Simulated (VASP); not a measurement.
# CsIrO3 (Pm-3m) in VASP: further runs, part 2 of 2

VASP 6.6.1. Earlier steps stand in the parts before.

## (5) Single point, PBEsol

This run uses another cell than the first one, of 12.88 Å³/atom.

INCAR reads:

```
  PREC = Accurate
  ENCUT = 700
  EDIFF = 1E-6
  ISMEAR = 1
  SIGMA = 0.1
  LREAL = False
  LASPH = True
  NELM = 120
  ALGO = Normal
  ISIF = 2
  LWAVE = False
  LCHARG = True
  GGA = PS
  LELF = True
  LVHAR = True
  NBANDS = 30
  GGA_COMPAT = False
```

KPOINTS reads:

```
Automatic mesh
0
Gamma
  6 6 6
```

POSCAR reads:

```
CsIrO3
1.0
    4.0087297995      0.0000000000      0.0000000000
    0.0000000000      4.0087297995      0.0000000000
    0.0000000000      0.0000000000      4.0087297995
Cs Ir O
1 1 3
Direct
    0.0000000000      0.0000000000      0.0000000000
    0.5000000000      0.5000000000      0.5000000000
    0.5000000000      0.5000000000      0.0000000000
    0.5000000000      0.0000000000      0.5000000000
    0.0000000000      0.5000000000      0.5000000000
```

Potentials or basis: VASP PAW PBE potentials, release 64 (Cs_sv, Ir_sv_GW, O).

On the command line:

```
$ cat potpaw_PBE.64/Cs_sv/POTCAR potpaw_PBE.64/Ir_sv_GW/POTCAR potpaw_PBE.64/O/POTCAR > POTCAR
$ mpirun -np 1 vasp_std > vasp.out
```

OUTCAR:

```text
PREC = Accurate
   ENCUT = 700
   EDIFF = 1E-6
   ISMEAR = 1
   LREAL = False
   LASPH = True
   NELM = 120
   ISIF = 2
   GGA = PS

 ion  position               nearest neighbor table
   1  0.000  0.000  0.000-
   2  0.500  0.500  0.500-   3 2.00   4 2.00   5 2.00   3 2.00   4 2.00   5 2.00
   3  0.500  0.500  0.000-   2 2.00   2 2.00
   4  0.500  0.000  0.500-   2 2.00   2 2.00
   5  0.000  0.500  0.500-   2 2.00   2 2.00

  LATTYP: Found a simple cubic cell.
 ALAT       =     4.0087297995

  Lattice vectors:

 A1 = (   4.0087297995,   0.0000000000,   0.0000000000)
 A2 = (   0.0000000000,   4.0087297995,   0.0000000000)
 A3 = (   0.0000000000,   0.0000000000,   4.0087297995)

Analysis of symmetry for initial positions (statically):
=====================================================================
 Subroutine PRICEL returns:
 Original cell was already a primitive cell.

 Routine SETGRP: Setting up the symmetry group for a
 simple cubic supercell.

[... 165 lines left out ...]

  energy without entropy =      -30.79296128  energy(sigma->0) =      -30.79174044

 E-fermi :   5.1406     XC(G=0): -12.0886

 val. band max:        5.1008681669   @ k =   0.5000   0.3333   0.0000
 cond. band min:       5.1574877137   @ k =   0.5000   0.1667   0.1667
 fundamental gap:      0.0566195468
 Fermi energy:         5.1405948569

 k-point     1 :       0.0000    0.0000    0.0000
  band No.  band energies     occupation
      1     -89.1246      2.00000
      2     -45.8084      2.00000
      3     -45.8084      2.00000
      4     -45.8084      2.00000
      5     -15.4640      2.00000
      6     -13.1492      2.00000
[... 649 lines left out ...]
     29      17.0478      0.00000
     30      17.5621      0.00000

------------------------ aborting loop because EDIFF is reached ----------------------------------------

  FORCE on cell =-STRESS in cart. coord.  units (eV):
  Direction    XX          YY          ZZ          XY          YZ          ZX
  --------------------------------------------------------------------------------------
  -------------------------------------------------------------------------------------
  Total        0.1284778      0.1284778      0.1284778      0.0000000      0.0000000      0.0000000
  in kB        3.1953492      3.1953492      3.1953492      0.0000000      0.0000000      0.0000000
  external PRESSURE =       3.1953492 kB  Pullay stress =       0.0000000 kB

 VOLUME and BASIS-vectors are now :
 -----------------------------------------------------------------------------
  energy-cutoff  :      700.00
  volume of cell :       64.42
      direct lattice vectors                 reciprocal lattice vectors
     4.008729800  0.000000000  0.000000000     0.249455576  0.000000000  0.000000000
     0.000000000  4.008729800  0.000000000     0.000000000  0.249455576  0.000000000
     0.000000000  0.000000000  4.008729800     0.000000000  0.000000000  0.249455576

 POSITION                                       TOTAL-FORCE (eV/Angst)
 -----------------------------------------------------------------------------------
      0.00000      0.00000      0.00000         0.000000      0.000000      0.000000
      2.00436      2.00436      2.00436         0.000000      0.000000      0.000000
      2.00436      2.00436      0.00000         0.000000      0.000000      0.000000
      2.00436      0.00000      2.00436         0.000000      0.000000      0.000000
      0.00000      2.00436      2.00436         0.000000      0.000000      0.000000
 -----------------------------------------------------------------------------------
    total drift:                                0.000000      0.000000      0.000000

  FREE ENERGIE OF THE ION-ELECTRON SYSTEM (eV)
  ---------------------------------------------------
  free  energy   TOTEN  =       -30.7911300274 eV

  energy  without entropy=      -30.7929612782  energy(sigma->0) =      -30.79174044
```

OSZICAR:

```text
N       E                     dE             d eps       ncg     rms          rms(c)
DAV:   1     0.437439436518E+03    0.43744E+03   -0.32343E+04  1200   0.187E+03
DAV:   2    -0.202051724995E+02   -0.45764E+03   -0.44468E+03  1488   0.435E+02
DAV:   3    -0.438424290051E+02   -0.23637E+02   -0.23416E+02  1510   0.983E+01
DAV:   4    -0.440497519301E+02   -0.20732E+00   -0.20650E+00  1444   0.969E+00
DAV:   5    -0.440512424854E+02   -0.14906E-02   -0.14901E-02  1454   0.713E-01    0.552E+01
DAV:   6    -0.329477064687E+02    0.11104E+02   -0.83825E+01  1254   0.496E+01    0.489E+01
DAV:   7    -0.311234818090E+02    0.18242E+01   -0.14281E+01  1266   0.245E+01    0.279E+01
DAV:   8    -0.309130015742E+02    0.21048E+00   -0.24864E+00  1416   0.100E+01    0.836E+00
DAV:   9    -0.307948665611E+02    0.11814E+00   -0.45871E-01  1326   0.464E+00    0.174E+00
DAV:  10    -0.307923984809E+02    0.24681E-02   -0.53760E-02  1422   0.160E+00    0.135E+00
DAV:  11    -0.307914061340E+02    0.99235E-03   -0.41000E-03  1380   0.507E-01    0.306E-01
DAV:  12    -0.307911250839E+02    0.28105E-03   -0.13410E-03  1440   0.251E-01    0.142E-01
DAV:  13    -0.307911298277E+02   -0.47438E-05   -0.13952E-04  1374   0.792E-02    0.444E-02
DAV:  14    -0.307911300274E+02   -0.19964E-06   -0.72128E-06  1416   0.194E-02
   1 F= -.30791130E+02 E0= -.30791740E+02  d E =0.183125E-02
```

It took 46 s on 1 thread of Intel Xeon Platinum 8488C (Sapphire Rapids), shared host; peak memory 0.24 GiB.

Results:

```yaml
Free_energy: -30.7911 eV
Pressure: 0.3 GPa
Band_gap_on_the_k_mesh: zero (bands 22 and 23 overlap by 2.40 eV)
```

Levels at points of the mesh, in eV from the Fermi level:
| k point | band 20 | band 21 | band 22 | band 23 | band 24 | band 25 |
| --- | --- | --- | --- | --- | --- | --- |
| (0.00, 0.00, 0.00) | -2.57 | -1.28 | -1.28 | -1.28 | -0.62 | -0.62 |
| (0.50, 0.00, 0.00) | -2.58 | -2.58 | -0.61 | 0.09 | 0.09 | 2.23 |
| (0.50, 0.50, 0.00) | -1.51 | -0.07 | -0.07 | 0.44 | 0.63 | 5.67 |
| (0.50, 0.50, 0.50) | -1.50 | 1.12 | 1.12 | 1.12 | 5.67 | 5.67 |

Caveat: the PAW data sets were made with another functional, which shifts forces and pressure a little; spin-orbit coupling is left out, which moves the levels of the heavy elements.

## (6) Overview

```tsv
cell	gap on the mesh (eV)	pressure (GPa)
a = 3.994 Å, 5 atoms	none	2.3
a = 3.980 Å, 5 atoms	none	4.3
a = 3.955 Å, 5 atoms	none	8.4
a = 4.009 Å, 5 atoms	none	0.3
```

Alike in all rows: task single point; level PBEsol; potentials or basis VASP PAW PBE potentials, release 64 (Cs_sv, Ir_sv_GW, O); no spin polarisation; k mesh 6 × 6 × 6; cutoff (eV) 700; smearing methfessel-paxton 0.1 eV.

Caveats: the PAW data sets were made with another functional, which shifts forces and pressure a little; spin-orbit coupling is left out, which moves the levels of the heavy elements; the cell stands under pressure (at least some runs).

Total energies depend on the potentials used, so only differences within one code and one set of settings carry meaning.

The gap in the log of VASP goes by the Fermi energy; the results here count the filled bands.